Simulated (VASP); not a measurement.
# Sr3Mg (Pmm2) in VASP: single point with r2SCAN

Aim: the single point of Sr3Mg with r2SCAN.

All numbers are computed with VASP 6.6.1; they aren't measurements. Logs are shortened: lines on timing, memory, paths and dates and some standing lists are left out, and cuts for length are marked.

**1. The cell of the first run**

Symmetry: Pmm2, No. 25, orthorhombic system. Conventional cell: a = 4.219 Å, b = 6.362 Å, c = 6.815 Å, α = 90.00°, β = 90.00°, γ = 90.00°. Within 5.1 Å of Sr (site symmetry mm2) lie 10 Sr at 3.89 to 4.22 Å and 2 Mg at 3.90 Å. Within 5.1 Å of Sr (site symmetry mm2) lie 8 Sr at 3.89 to 4.22 Å and 4 Mg at 3.95 Å. Sr (site symmetry mm2) has 8 Sr at 3.97 to 4.22 Å and 4 Mg at 3.97 to 4.04 Å within 5.2 Å. Within 5.1 Å of Mg (site symmetry mm2) lie 10 Sr at 3.90 to 4.04 Å and 2 Mg at 4.22 Å.

**2. Single point, r2SCAN**

POSCAR

```
Sr3Mg
1.0
    4.2185530000      0.0000000000      0.0000000000
    0.0000000000      6.3616690000      0.0000000000
    0.0000000000      0.0000000000      6.8148770000
Sr Mg
3 1
Direct
    0.0000000000      0.0000000000      0.0044130000
    0.5000000000      0.0000000000      0.4843760000
    0.5000000000      0.5000000000      0.8417640000
    0.0000000000      0.5000000000      0.3361130000
```

INCAR.step1

```
PREC = Accurate ; ENCUT = 660
ISMEAR = 0 ; SIGMA = 0.05
LREAL = F ; LASPH = T
NELM = 120 ; NBANDS = 24
GGA = PE ; ALGO = Normal
EDIFF = 1E-5 ; LWAVE = T
LCHARG = F ; GGA_COMPAT = F
```

INCAR.step2

```
PREC = Accurate ; ENCUT = 660
EDIFF = 1E-6 ; ISMEAR = 0
SIGMA = 0.05 ; LREAL = F
LASPH = T ; NELM = 120
ALGO = Normal ; ISIF = 2
LWAVE = F ; LCHARG = T
METAGGA = R2SCAN ; LMIXTAU = T
LELF = T ; LVHAR = T
NBANDS = 24 ; ISTART = 1
GGA_COMPAT = F
```

KPOINTS

```
Automatic mesh
0
Gamma
  8 6 6
```

Potentials or basis: VASP PAW PBE potentials, release 64 (Sr_sv, Mg).

Run with:

```bash
cat potpaw_PBE.64/Sr_sv/POTCAR potpaw_PBE.64/Mg/POTCAR > POTCAR
cp INCAR.step1 INCAR
mpirun -np 1 vasp_std > vasp.out
cp INCAR.step2 INCAR
mpirun -np 1 vasp_std > vasp.out
```

OUTCAR:

```text
PREC = Accurate
   ENCUT = 660
   EDIFF = 1E-6
   ISMEAR = 0
   LREAL = F
   LASPH = T
   NELM = 120
   ISIF = 2
   METAGGA = R2SCAN
   ISTART = 1

 ion  position               nearest neighbor table
   1  0.000  0.000  0.004-   2 3.89   2 3.89   4 3.90   4 3.90   3 3.97   3 3.97   3 3.97   3 3.97
                             2 4.12   2 4.12
   2  0.500  0.000  0.484-   1 3.89   1 3.89   4 3.95   4 3.95   4 3.95   4 3.95   3 4.01   3 4.01
                             1 4.12   1 4.12
   3  0.500  0.500  0.842-   1 3.97   1 3.97   1 3.97   1 3.97   4 3.97   4 3.97   2 4.01   2 4.01
                             4 4.04   4 4.04
   4  0.000  0.500  0.336-   1 3.90   1 3.90   2 3.95   2 3.95   2 3.95   2 3.95   3 3.97   3 3.97
                             3 4.04   3 4.04

  LATTYP: Found a simple orthorhombic cell.
 ALAT       =     4.2185530000
 B/A-ratio  =     1.5080215894
 C/A-ratio  =     1.6154536876

  Lattice vectors:

 A1 = (   4.2185530000,   0.0000000000,   0.0000000000)
 A2 = (   0.0000000000,   6.3616690000,   0.0000000000)
 A3 = (   0.0000000000,   0.0000000000,   6.8148770000)

Analysis of symmetry for initial positions (statically):
=====================================================================
 Subroutine PRICEL returns:
 Original cell was already a primitive cell.

 Routine SETGRP: Setting up the symmetry group for a
 simple orthorhombic supercell.

 Subroutine GETGRP returns: Found  4 space group operations
 (whereof  4 operations were pure point group operations)
 out of a pool of  8 trial point group operations.

The static configuration has the point symmetry C_2v.

Analysis of symmetry for dynamics (positions and initial velocities):
=====================================================================
 Subroutine PRICEL returns:
 Original cell was already a primitive cell.

 Routine SETGRP: Setting up the symmetry group for a
 simple orthorhombic supercell.

 Subroutine GETGRP returns: Found  4 space group operations
 (whereof  4 operations were pure point group operations)
 out of a pool of  8 trial point group operations.

The dynamic configuration has the point symmetry C_2v.

 Subroutine INISYM returns: Found  4 space group operations
 (whereof  4 operations are pure point group operations),
 and found     1 'primitive' translations

----------------------------------------------------------------------------------------

                                     Primitive cell

  volume of cell :     182.8911

  direct lattice vectors                    reciprocal lattice vectors
     4.218553000  0.000000000  0.000000000     0.237048106  0.000000000  0.000000000
     0.000000000  6.361669000  0.000000000     0.000000000  0.157191454  0.000000000
     0.000000000  0.000000000  6.814877000     0.000000000  0.000000000  0.146737791

  length of vectors
     4.218553000  6.361669000  6.814877000     0.237048106  0.157191454  0.146737791

  position of ions in fractional coordinates (direct lattice)
     0.000000000  0.000000000  0.004413000
     0.500000000  0.000000000  0.484376000
     0.500000000  0.500000000  0.841764000
     0.000000000  0.500000000  0.336113000

  ion indices of the primitive-cell ions
   primitive index   ion index
                 1           1
                 2           2
                 3           3
                 4           4

----------------------------------------------------------------------------------------

 KPOINTS: Automatic mesh

Automatic generation of k-mesh.
 Grid dimensions read from file:
 generate k-points for:    8    6    6

 Generating k-lattice:

  Cartesian coordinates                     Fractional coordinates (reciprocal lattice)
     0.029631013  0.000000000  0.000000000     0.125000000  0.000000000  0.000000000
     0.000000000  0.026198576  0.000000000     0.000000000  0.166666667  0.000000000
     0.000000000  0.000000000  0.024456299     0.000000000  0.000000000  0.166666667

  Length of vectors
     0.029631013  0.026198576  0.024456299

  Shift w.r.t. Gamma in fractional coordinates (k-lattice)
     0.000000000  0.000000000  0.000000000

 Subroutine IBZKPT returns following result:
 ===========================================

 Found     80 irreducible k-points:

 Following reciprocal coordinates:
            Coordinates               Weight
  0.000000  0.000000  0.000000      1.000000
  0.125000  0.000000  0.000000      2.000000
  0.250000  0.000000  0.000000      2.000000
  0.375000  0.000000  0.000000      2.000000
  0.500000  0.000000  0.000000      1.000000
  0.000000  0.166667  0.000000      2.000000
[... 16 lines left out ...]
  0.250000  0.000000  0.166667      4.000000
  0.375000  0.000000  0.166667      4.000000
 [... further k-points ...]
   k-points           NKPTS =     80   k-points in BZ     NKDIM =     80   number of bands    NBANDS=     24
   number of dos      NEDOS =    301   number of ions     NIONS =      4
   total plane-waves  NPLWV = 116640
   dimension x,y,z NGX =    36 NGY =   54 NGZ =   60
   dimension x,y,z NGXF=    72 NGYF=  108 NGZF=  120
   ions per type =               3   1
   NGX,Y,Z   is equivalent  to a cutoff of  14.19, 14.11, 14.64 a.u.
   NGXF,Y,Z  is equivalent  to a cutoff of  28.37, 28.22, 29.27 a.u.
 SYSTEM =  unknown system
   PREC   = accura    normal or accurate (medium, high low for compatibility)
   ISTART =      1    job   : 0-new  1-cont  2-samecut
   ICHARG =      0    charge: 1-file 2-atom 10-const
   ISPIN  =      1    spin polarized calculation?
   LNONCOLLINEAR =      F non collinear calculations
   LSORBIT =      F    spin-orbit coupling
   LASPH  =      T    aspherical Exc in radial PAW
   ENCUT  =  660.0 eV  48.51 Ry    6.96 a.u.   8.84 13.33 14.28*2*pi/ulx,y,z
   NELM   =    120;   NELMIN=  2; NELMDL=  0     # of ELM steps
   EDIFF  = 0.1E-05   stopping-criterion for ELM
   LREAL  =      F    real-space projection
   EDIFFG = 0.1E-04   stopping-criterion for IOM
   NSW    =      0    number of steps for IOM
   IBRION =     -1    ionic relax: 0-MD 1-quasi-New 2-CG
   NFREE  =      0    steps in history (QN), initial steepest desc. (CG)
   ISIF   =      2    stress and relaxation
   ISYM   =      2    0-nonsym 1-usesym 2-fastsym
   POTIM  = 0.5000    time-step for ionic-motion
   TEBEG  =    0.0;   TEEND  =   0.0 temperature during run
   PSTRESS=    0.0 pullay stress
   NELECT =      32.0000    total number of electrons
   NUPDOWN=      -1.0000    fix difference up-down
   EMIN   =  10.00;   EMAX   =-10.00  energy-range for DOS
   EFERMI =   0.00;   METHOD = LEGACY
   ISMEAR =     0;   SIGMA  =   0.05  broadening in eV -4-tet -1-fermi 0-gaus
   EFERMI_NEDOS =   21; number of points for ismear=-14 and -15
   IALGO  =     38    algorithm
   IMIX   =      4    mixing-type and parameters
     AMIX     =   0.40;   BMIX     =  1.00
     AMIX_MAG =   1.60;   BMIX_MAG =  1.00
  volume/ion in A,a.u.               =      45.72       308.55
  Fermi-wavevector in a.u.,A,eV,Ry     =   0.915645  1.730319 11.407211  0.838406
  Thomas-Fermi vector in A             =   2.040410
   LORBIT       =      0    0 simple, 1 ext, 2 COOP (PROOUT), +10 PAW based schemes
   METAGGA = R2SCAN    functional components
   LHFCALC =     F    Hartree Fock is set to
   AEXX    =    0.0000 exact exchange contribution
   IVDW    =     0    specifies the selected vdW correction
   LEPSILON=     F    determine dielectric tensor
   LRPA    =     F    only Hartree local field effects (RPA)
 non-spin polarized calculation
 Gauss-broadening in eV      SIGMA  =   0.05
  energy-cutoff  :      660.00
  volume of cell :      182.89
 maximum number of plane-waves:      7082
 NGX is ok and might be reduce to    36
   NGX = 17   NGY = 27   NGZ = 29

 number of electron      32.0000001 magnetization

 Free energy of the ion-electron system (eV)
  ---------------------------------------------------
  ext. energy  EPLUGINS =         0.00000000
  ---------------------------------------------------
  free energy    TOTEN  =       -49.11463578 eV

  energy without entropy =      -49.10710390  energy(sigma->0) =      -49.11086984

 E-fermi :   1.7313     XC(G=0):  -8.0465

 val. band max:        1.7311066028   @ k =   0.2500   0.1667   0.1667
 cond. band min:       1.7397074817   @ k =   0.5000   0.0000   0.1667
 fundamental gap:      0.0086008789
 Fermi energy:         1.7312798756

 k-point     1 :       0.0000    0.0000    0.0000
  band No.  band energies     occupation
      1     -36.1504      2.00000
      2     -36.1073      2.00000
      3     -36.0090      2.00000
      4     -17.6526      2.00000
      5     -17.6266      2.00000
      6     -17.5006      2.00000
[... 16 lines left out ...]
     23       4.4324      0.00000
     24       5.0985      0.00000

 k-point     2 :       0.1250    0.0000    0.0000
  band No.  band energies     occupation
      1     -36.1493      2.00000
      2     -36.1063      2.00000
      3     -36.0085      2.00000
      4     -17.6430      2.00000
      5     -17.6165      2.00000
      6     -17.4996      2.00000
[... 16 lines left out ...]
     23       4.4599      0.00000
     24       5.2047      0.00000

 k-point     3 :       0.2500    0.0000    0.0000
  band No.  band energies     occupation
      1     -36.1467      2.00000
      2     -36.1039      2.00000
      3     -36.0072      2.00000
      4     -17.6176      2.00000
      5     -17.5914      2.00000
      6     -17.5240      2.00000
[... 16 lines left out ...]
     23       4.1143      0.00000
     24       4.8984      0.00000
[... 514 lines left out ...]
 k-point    23 :       0.2500    0.0000    0.1667
  band No.  band energies     occupation
      1     -36.1466      2.00000
      2     -36.1038      2.00000
      3     -36.0073      2.00000
      4     -17.6160      2.00000
      5     -17.5885      2.00000
      6     -17.5225      2.00000
[... 16 lines left out ...]
     23       4.1012      0.00000
     24       4.8313      0.00000

 k-point    24 :       0.3750    0.0000    0.1667
  band No.  band energies     occupation
      1     -36.1440      2.00000
      2     -36.1014      2.00000
      3     -36.0060      2.00000
      4     -17.5871      2.00000
      5     -17.5842      2.00000
      6     -17.5502      2.00000
[... 16 lines left out ...]
     23       3.9711      0.00000
     24       4.9167      0.00000

 [... further k-points ...]

------------------------ aborting loop because EDIFF is reached ----------------------------------------

  FORCE on cell =-STRESS in cart. coord.  units (eV):
  Direction    XX          YY          ZZ          XY          YZ          ZX
  --------------------------------------------------------------------------------------
  -------------------------------------------------------------------------------------
  Total        0.1048687      0.5884139     -0.2100598      0.0000000      0.0000000      0.0000000
  in kB        0.9186794      5.1546705     -1.8401825      0.0000000      0.0000000      0.0000000
  external PRESSURE =       1.4110558 kB  Pullay stress =       0.0000000 kB

 VOLUME and BASIS-vectors are now :
 -----------------------------------------------------------------------------
  energy-cutoff  :      660.00
  volume of cell :      182.89
      direct lattice vectors                 reciprocal lattice vectors
     4.218553000  0.000000000  0.000000000     0.237048106  0.000000000  0.000000000
     0.000000000  6.361669000  0.000000000     0.000000000  0.157191454  0.000000000
     0.000000000  0.000000000  6.814877000     0.000000000  0.000000000  0.146737791

 POSITION                                       TOTAL-FORCE (eV/Angst)
 -----------------------------------------------------------------------------------
      0.00000      0.00000      0.03007         0.000000      0.000000      0.003573
      2.10928      0.00000      3.30096         0.000000      0.000000     -0.080420
      2.10928      3.18083      5.73652         0.000000      0.000000      0.023618
      0.00000      3.18083      2.29057         0.000000      0.000000      0.053229
 -----------------------------------------------------------------------------------
    total drift:                                0.000000     -0.000000      0.000038

  FREE ENERGIE OF THE ION-ELECTRON SYSTEM (eV)
  ---------------------------------------------------
  free  energy   TOTEN  =       -49.1146357822 eV

  energy  without entropy=      -49.1071038953  energy(sigma->0) =      -49.11086984
```

It took 44 min on 1 thread of Intel Xeon 8259CL, shared host; peak memory 0.7 GiB.

What came out:

```
Free energy            : -49.1146 eV
Pressure               : 0.1 GPa
Largest force          : 0.080 eV/Å
Band gap on the k mesh : zero (bands 16 and 17 overlap by 0.30 eV)
```

Forces on the atoms (eV/Å):
```
Sr   0.000  0.000  0.004
Sr   0.000  0.000 -0.080
Sr   0.000  0.000  0.024
Mg   0.000  0.000  0.053
```

Stress tensor (GPa, compression positive):
```
 0.09  0.00  0.00
 0.00  0.52  0.00
 0.00  0.00 -0.18
```

Caveat: the PAW data sets were made with another functional, which shifts forces and pressure a little.
